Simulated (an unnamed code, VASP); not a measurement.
# Cross-check of SnGe7 (Ge0.86Sn0.14, diamond) between VASP and the unnamed code

Aim: how closely do two programs agree when they are given the same cell, functional and k mesh? The cell is invented: As first built, before any earlier steps moved the atoms or strained the cell (in the runner's words): 1x2x2 conventional cells of the Ge type (32 atoms: 28 Ge, 4 Sn); Ge/Sn share their sites, the best of 600 random draws by like-pair counts in two shells; start lattice by linear mixing of the end members' cells; atoms moved at random by 0.02 A. It may not be a known or stable phase. The structure shown is the start of the unnamed-code relaxation below; VASP solves that cell, so the two are compared at the walk's first step.

Main program and level: unnamed code; plane waves, with VASP 6.6.1 beside it; r2SCAN.

## Step 1: The structure

The cell holds 32 atoms: 28 Ge and 4 Sn. Cell: a = 5.780 Å, b = 11.570 Å, c = 11.580 Å, α = 90.0°, β = 90.0°, γ = 90.0°. It derives from Ge (Ge type, space group 227), repeated 1×2×2. As first built, before any earlier steps moved the atoms or strained the cell (in the runner's words): 1x2x2 conventional cells of the Ge type (32 atoms: 28 Ge, 4 Sn); Ge/Sn share their sites, the best of 600 random draws by like-pair counts in two shells; start lattice by linear mixing of the end members' cells; atoms moved at random by 0.02 A.

## Step 2: unnamed code: relaxation, r2SCAN

The unnamed code runs on its default PAW (the set named soft_2) files.

The two programs are compared at the cell with which this relaxation starts, whose forces are those of its first step.

input.yaml reads:

```yaml
crystal:
  lattice:
    - [5.77969, 0.00211, 0.00064]
    - [0.00421, 11.56994, 0.00109]
    - [0.00129, 0.00109, 11.5796]
  atoms:
    - { symbol: Ge, position: [0.00415, 0.99832, 0.24779] }
    - { symbol: Ge, position: [0.24899, 0.37733, 0.13055] }
    - { symbol: Ge, position: [0.99972, 0.25014, 0.01462] }
    - { symbol: Ge, position: [0.23705, 0.13243, 0.36758] }
    - { symbol: Ge, position: [0.51257, 0.99211, 0.00789] }
    - { symbol: Ge, position: [0.74772, 0.37576, 0.37507] }
    - { symbol: Ge, position: [0.49872, 0.25221, 0.24997] }
    - { symbol: Ge, position: [0.74793, 0.12228, 0.13072] }
    - { symbol: Ge, position: [0.97158, 0.99976, 0.75445] }
    - { symbol: Ge, position: [0.25262, 0.3782, 0.61859] }
    - { symbol: Ge, position: [0.00163, 0.25471, 0.49819] }
    - { symbol: Ge, position: [0.49792, 0.25325, 0.73885] }
    - { symbol: Ge, position: [0.76139, 0.13292, 0.62563] }
    - { symbol: Ge, position: [0.99766, 0.49966, 0.25135] }
    - { symbol: Ge, position: [0.25279, 0.8726, 0.12641] }
    - { symbol: Ge, position: [0.00299, 0.74936, 0.00116] }
    - { symbol: Ge, position: [0.25172, 0.6218, 0.37329] }
    - { symbol: Ge, position: [0.4855, 0.50512, 0.00759] }
    - { symbol: Ge, position: [0.76249, 0.86752, 0.36534] }
    - { symbol: Ge, position: [0.49881, 0.7475, 0.24899] }
    - { symbol: Ge, position: [0.74922, 0.62518, 0.12605] }
    - { symbol: Ge, position: [0.01748, 0.50589, 0.74392] }
    - { symbol: Ge, position: [0.98895, 0.73988, 0.49229] }
    - { symbol: Ge, position: [0.25163, 0.6253, 0.87799] }
    - { symbol: Ge, position: [0.50099, 0.49991, 0.49811] }
    - { symbol: Ge, position: [0.74883, 0.87089, 0.88045] }
    - { symbol: Ge, position: [0.51365, 0.74149, 0.75873] }
    - { symbol: Ge, position: [0.74966, 0.62185, 0.62324] }
    - { symbol: Sn, position: [0.25297, 0.12316, 0.87815] }
    - { symbol: Sn, position: [0.51021, 0.00433, 0.49215] }
    - { symbol: Sn, position: [0.75119, 0.37903, 0.87616] }
    - { symbol: Sn, position: [0.23726, 0.86682, 0.6304] }
kpoints:
  mp_grid: { grid: [3, 2, 2], shift: [0.0, 0.5, 0.5] }
hamiltonian:
  xc: r2scan
scf:
  occupations: { method: fermi_dirac, width: 0.01 }
output:
  forces: true
  stress: true
relax:
  f_tol: 0.02
  max_steps: 45
  cell: { stress_tol: 0.1 }
```

Launch:

```bash
dft run input.yaml --threads 8 --pin off --max-ram 15360MiB --backend cpu --events-out ev --progress --plain --runs-dir out
```

Numbers of over 12 decimals in the logs are rounded to 6 here.

What it wrote:

```text
The last accepted step is kept in <dir> (removed where the run ends without a failure and the disk answers)
Engine: dft, x86_64-unknown-linux-gnu
Pseudopotentials: kind: paw
Pseudopotential: Ge, paw, valence charge 14, recommended cutoff 500 eV (meta_gga), Ge.paw
Pseudopotential: Sn, paw, valence charge 14, recommended cutoff 500 eV (meta_gga), Sn.paw
Functional definition: r2SCAN
  parameter k0 = 0.174
  parameter k1 = 0.065
  parameter a1 = 4.9479
  exchange = r2scan_x(k0 = k0, k1 = k1, a1 = a1)
  correlation = r2scan_c
Crystal: 32 atoms, lattice volume = 774.335 Å³
Basis set: ecut = 500 eV, 19657 PW (Γ), exchange–correlation on 180×360×360 points (64 copies of the dense FFT grid, shifted against one another)
Bands: 269, of which v1, the nominal top of the filled ones, is band 224 counted from 1 (223 counted from 0)
Symmetry: 1 space group operations
Space group: P1 (ITA 1), of the structure as read, at distance tolerance 9.2e-5 Å
k-points: 6 of 12 (time reversal used)
Non-local potential: Ge, projectors of the file, l = 0: 2, l = 1: 2, l = 2: 3, l = 3: 1
Non-local potential: Sn, projectors of the file, l = 0: 2, l = 1: 2, l = 2: 2, l = 3: 2
PAW form: soft (Blöchl's): semilocal exchange-correlation on the pseudo side does not see the compensation charge
PAW frozen core: Ge, regenerated for the run's functional (the file was generated under x = pbe(κ = 0.804, μ = 0.219515), c = pbe(β = 0.066725))
PAW frozen core: Sn, regenerated for the run's functional (the file was generated under x = pbe(κ = 0.804, μ = 0.219515), c = pbe(β = 0.066725))
PAW one-centre angular grid: Ge, 590 points (default); XC on 160 Gauss nodes
PAW one-centre angular grid: Sn, 590 points (default); XC on 249 of its mesh's 2787 points in the sphere
Initial density: superposition of atomic densities (neutral atoms: chi_scale 0, normalization atom), corrected by the library's trained network
Initial wavefunctions: pseudopotential atomic-orbital guess
Functional: x = r2scan, c = r2scan; τ floored in thin density (d = 2e-4 eV/Å³)
SCF iter   1: F=—  HF=-144634.817306 eV  |F-HF|=—  |Δ(HF+E_count)|=         —  Δρ=6.23e-3  dr2=1.13e-1  dr2_τ=7.11e-2  ethr=1.77e-3  ⟨swp⟩=6.0  Hψ=5788  notcnv=0  defer=12
preconditioner: auto → Resta (q_TF=auto, 2.490 Å⁻¹)  ε∞=2.5  [insulator: Δε(μ)=0.522 eV  Ē_g=22.878 eV  σ=0.010 eV  W_gap=1.00  n_scr=220 (ndim 8)  ℏωp=28.2 eV  f_vac=0.077  D(μ)=0.00/eV (n_scr^D=0)  ε∞_Penn≈2.5]
SCF iter   2: F=—  HF=-144634.948716 eV  |F-HF|=—  |Δ(HF+E_count)|=   1.31e-1  Δρ=1.67e-3  dr2=9.77e-3  dr2_τ=3.65e-4  ethr=2.51e-5  ⟨swp⟩=3.0  Hψ=3298  notcnv=0  defer=223
SCF iter   3: F=—  HF=-144634.949378 eV  |F-HF|=—  |Δ(HF+E_count)|=   6.62e-4  Δρ=1.13e-3  dr2=3.59e-3  dr2_τ=4.75e-5  ethr=2.18e-6  ⟨swp⟩=2.0  Hψ=2726  notcnv=0  defer=169
automatic band count: iteration 3 solves 260 bands in place of 269: the levels show a gap, and the empty bands left out lie too high to hold charge; the band table lists the bands solved (type scf.n_extra_bands for more)
SCF iter   4: F=—  HF=-144634.950195 eV  |F-HF|=—  |Δ(HF+E_count)|=   8.17e-4  Δρ=2.20e-4  dr2=1.98e-3  dr2_τ=5.65e-6  ethr=8.02e-7  ⟨swp⟩=2.0  Hψ=1727  notcnv=0  defer=169
SCF iter   5: F=—  HF=-144634.949891 eV  |F-HF|=—  |Δ(HF+E_count)|=   3.03e-4  Δρ=4.54e-5  dr2=1.32e-5  dr2_τ=2.57e-7  ethr=4.42e-7  ⟨swp⟩=2.0  Hψ=1619  notcnv=0  defer=169
SCF iter   6: F=—  HF=-144634.950047 eV  |F-HF|=—  |Δ(HF+E_count)|=   1.55e-4  Δρ=2.06e-5  dr2=3.05e-6  dr2_τ=4.60e-8  ethr=2.95e-9  ⟨swp⟩=2.0  Hψ=2735  notcnv=0  defer=169
SCF iter   7: F=—  HF=-144634.950048 eV  |F-HF|=—  |Δ(HF+E_count)|=   1.45e-6  Δρ=5.68e-6  dr2=3.04e-7  dr2_τ=4.87e-9  ethr=6.82e-10  ⟨swp⟩=2.0  Hψ=2075  notcnv=0  defer=169
SCF iter   8: F=—  HF=-144634.950048 eV  |F-HF|=—  |Δ(HF+E_count)|=   1.53e-7  Δρ=1.64e-6  dr2=1.15e-7  dr2_τ=5.27e-10  ethr=2.23e-11  ⟨swp⟩=4.0  Hψ=4656  notcnv=0
SCF iter   9: F=-144634.950048 eV  HF=-144634.950048 eV  |F-HF|=6.34e-9  |Δ(HF+E_count)|=   4.19e-9  Δρ=8.24e-7  dr2=1.29e-8  dr2_τ=8.95e-11  ethr=2.23e-11  ⟨swp⟩=3.2  Hψ=4273  notcnv=0
SCF 1 converged in 9 iterations: F = -144634.950048 eV  dr2 = 1.29e-8
  greatest PAW one-centre occupation: 0.998 electrons in one spin orbital (limit 2), on the Ge atom at site 23 (counted from 0), in its partial waves of l = 2
relax step   1: F+E_penalty+E_count = -144634.95004818 eV  Δ(F+E_penalty+E_count) = +0.000e0 eV  max|allowed force component| = 1.989e-2 eV/Å  Δτ_max = 0.0000 Å  P = +0.157 GPa  Ω = 774.335 Å³  (9 SCF iters, dr2 threshold 1.00e-7 eV, accepted)
[...]
relax step   3: F+E_penalty+E_count = -144634.95091431 eV  Δ(F+E_penalty+E_count) = -4.847e-4 eV  max|allowed force component| = 4.834e-3 eV/Å  Δτ_max = 0.0024 Å  P = -0.002 GPa  Ω = 776.234 Å³  energy of the carried Pulay correction = -5.068e-4 eV  (6 SCF iters, dr2 threshold 2.53e-8 eV, accepted)
[...]
relax step   4: F+E_penalty+E_count = -144634.95139595 eV  Δ(F+E_penalty+E_count) = -4.816e-4 eV  max|allowed force component| = 4.834e-3 eV/Å  Δτ_max = 0.0000 Å  P = -0.001 GPa  Ω = 776.234 Å³  stress off target by 3.95e-3 GPa  SCF on the basis re-selected at this cell (its energy is not comparable with the rows above)  (4 SCF iters)
basis re-selected at this cell: Δ(F+E_penalty+E_count) = -4.816e-4 eV, ΔP = +0.000 GPa vs the last step (what re-selecting the basis moved, of the pressure what is left beyond the Pulay correction that the steps carried, after the strain that the cell walked since its last selection, with what the two solves' SCF thresholds leave and, on support functions, any second-order correction that the steps lacked; it is no m [...]
SCF converged after 4 iterations
Free energy (F): -144634.951396 eV
Harris-Foulkes:  -144634.951396 eV  (|F-HF|=7.57e-10)
Internal energy: -144634.951396 eV  (E = F + TS)
E sigma→0 (E₀):  -144634.951396 eV
Fermi energy:    8.390156 eV
--- Per-component energies (eV) ---
  E_band       = -5032.836432
  E_kinetic    = 3852.934786
  E_local      = -74588.938558  (includes V_loc(G=0)·N_el)
  E_nonlocal   = 11625.380069
  E_hartree    = 33419.763632
  E_xc         = -3428.508270
  E_vxc        = -2313.420000  (∫ρ·V_xc dr)
  E_paw        = -73598.309292  (= ΣΔE_a)
  E_vpaw       = -10581.615044  (= ΣTr[D̂ρ^β])
  E_aug_tail   = 0.000451  (compensation charges beyond the density's cutoff)
  E_vtau       = 133.294219  (kinetic-family band-sum trace: ∫τ·v_τ [+ j·A + Jᵃ·Aᵃ] dr)
  E_ewald      = -41889.814052
  E_core_change = -27.460162  (= ΣΔE_core)
  E_smearing   = -0.000000  (= −TS)
  E_closure    = 0.000000  (closes the sum)
  Σ components = -144634.951396   (vs F -144634.951396, Δ=0.00e0)
--- Forces (eV/Å), atoms counted from 1 ---
  atom   1  Ge    -0.00135708     0.00005662     0.00150616
  atom   2  Ge    -0.00084182     0.00064112    -0.00008017
  atom   3  Ge    -0.00004103     0.00016413    -0.00039631
  atom   4  Ge     0.00074267    -0.00060356    -0.00129235
  atom   5  Ge    -0.00183219     0.00197948    -0.00010589
  atom   6  Ge    -0.00004151     0.00044345    -0.00148401
  atom   7  Ge     0.00075193    -0.00070315     0.00113189
  atom   8  Ge     0.00142233     0.00034036    -0.00214852
  atom   9  Ge     0.00085910    -0.00115098     0.00032050
  atom  10  Ge     0.00026323     0.00095341    -0.00004581
  atom  11  Ge    -0.00007831     0.00009166     0.00066652
  atom  12  Ge    -0.00003815    -0.00084450     0.00190309
  atom  13  Ge     0.00012678     0.00036698    -0.00227421
  atom  14  Ge    -0.00139474     0.00035592     0.00108867
  atom  15  Ge     0.00028927     0.00005358     0.00041150
  atom  16  Ge     0.00006850    -0.00118003     0.00231493
  atom  17  Ge    -0.00036045     0.00028744    -0.00259502
  atom  18  Ge     0.00087621    -0.00048906     0.00036457
  atom  19  Ge    -0.00109943     0.00039334    -0.00027202
  atom  20  Ge     0.00078178    -0.00146343    -0.00015839
  atom  21  Ge     0.00089842     0.00034252    -0.00071973
  atom  22  Ge    -0.00200334    -0.00045608     0.00196113
  atom  23  Ge     0.00134718     0.00017859     0.00177766
  atom  24  Ge    -0.00006531     0.00066292    -0.00161038
  atom  25  Ge    -0.00014920     0.00024071     0.00091606
  atom  26  Ge    -0.00007824    -0.00049728    -0.00089435
  atom  27  Ge    -0.00122788     0.00031155    -0.00081195
  atom  28  Ge     0.00115892     0.00002873    -0.00232599
  atom  29  Sn     0.00117940     0.00017597     0.00130008
  atom  30  Sn     0.00235762     0.00273397    -0.00455357
  atom  31  Sn     0.00025785     0.00030103     0.00127272
  atom  32  Sn    -0.00277348    -0.00371458     0.00483424
  max |Σ_I F_I| component: 1.06e-6 eV/Å
--- Stress (GPa, compression-positive) ---
       -0.001448      -0.002606      -0.000270
       -0.002606      -0.001111      -0.000256
       -0.000270      -0.000256      -0.001443
  P = ⅓ Tr σ = -0.0013 GPa (-0.013 kbar)
--- Relaxed structure (3 steps of the walk, 3 accepted, 1 SCFs on fresh bases) ---
  F+E_penalty+E_count = -144634.95139595 eV   max|allowed force component| = 4.834e-3 eV/Å   (the final SCF, on the basis selected at the relaxed cell)
  cell:  # Å, volume = 776.2335 Å³
    - [5.785421, -0.000964932, 0.00122459]
    - [-0.00194397, 11.577119, 0.00242767]
    - [0.00246037, 0.00242744, 11.589295]
  atoms:
    - { symbol: Ge, position: [0.0041214, 0.998316, 0.247787] }
    - { symbol: Ge, position: [0.248738, 0.377369, 0.130630] }
    - { symbol: Ge, position: [0.999993, 0.250205, 0.014524] }
    - { symbol: Ge, position: [0.237362, 0.132403, 0.367562] }
    - { symbol: Ge, position: [0.512482, 0.992165, 0.00779777] }
    - { symbol: Ge, position: [0.747724, 0.375752, 0.375188] }
    - { symbol: Ge, position: [0.498701, 0.252254, 0.249857] }
    - { symbol: Ge, position: [0.748343, 0.122260, 0.130610] }
    - { symbol: Ge, position: [0.971410, 0.999731, 0.754409] }
    - { symbol: Ge, position: [0.252921, 0.378170, 0.618789] }
    - { symbol: Ge, position: [0.0019903, 0.254741, 0.498148] }
    - { symbol: Ge, position: [0.498208, 0.253081, 0.738695] }
    - { symbol: Ge, position: [0.761365, 0.132899, 0.625532] }
    - { symbol: Ge, position: [0.997662, 0.499669, 0.251363] }
    - { symbol: Ge, position: [0.253086, 0.872630, 0.126496] }
    - { symbol: Ge, position: [0.00302896, 0.749447, 0.00109799] }
    - { symbol: Ge, position: [0.251507, 0.621882, 0.373363] }
    - { symbol: Ge, position: [0.485377, 0.505087, 0.007537] }
    - { symbol: Ge, position: [0.762496, 0.867543, 0.365513] }
    - { symbol: Ge, position: [0.499135, 0.747571, 0.249022] }
    - { symbol: Ge, position: [0.748918, 0.625184, 0.126074] }
    - { symbol: Ge, position: [0.017289, 0.505765, 0.743985] }
    - { symbol: Ge, position: [0.989006, 0.739964, 0.492280] }
    - { symbol: Ge, position: [0.251707, 0.625263, 0.878062] }
    - { symbol: Ge, position: [0.500814, 0.499854, 0.498022] }
    - { symbol: Ge, position: [0.748624, 0.870910, 0.880509] }
    - { symbol: Ge, position: [0.513356, 0.741532, 0.758695] }
    - { symbol: Ge, position: [0.749780, 0.621782, 0.623202] }
    - { symbol: Sn, position: [0.252706, 0.123126, 0.878101] }
    - { symbol: Sn, position: [0.510121, 0.00434194, 0.492120] }
    - { symbol: Sn, position: [0.750856, 0.378862, 0.876292] }
    - { symbol: Sn, position: [0.237161, 0.866952, 0.630406] }
```

It took 3 min on 8 threads of Intel Xeon at 2.70GHz, shared host; peak memory 7.6 GiB.

In the SCF lines HF is the Harris–Foulkes energy and dr2 the Hartree energy of the density residual, in eV; the loop may stop once dr2 is under the threshold and the program's other checks hold. Hψ counts applications of the Hamiltonian.

(Continued in part 2 of 2.)

[Lines on the potential files, build, host, timing and source positions are cut from VASP's logs without a mark.]

[Logs are printed without paths, hosts, clocks, repeated set-up lines and the standing remarks that a program may print on its own settings, such as how far it seeks lower states.]

[Hosts, paths, dates, database ids (printed as entryN), source tags and the programs' standing remarks are cut or masked in the printed files.]

[VASP runs that did not converge can be left out without a line of their own.]
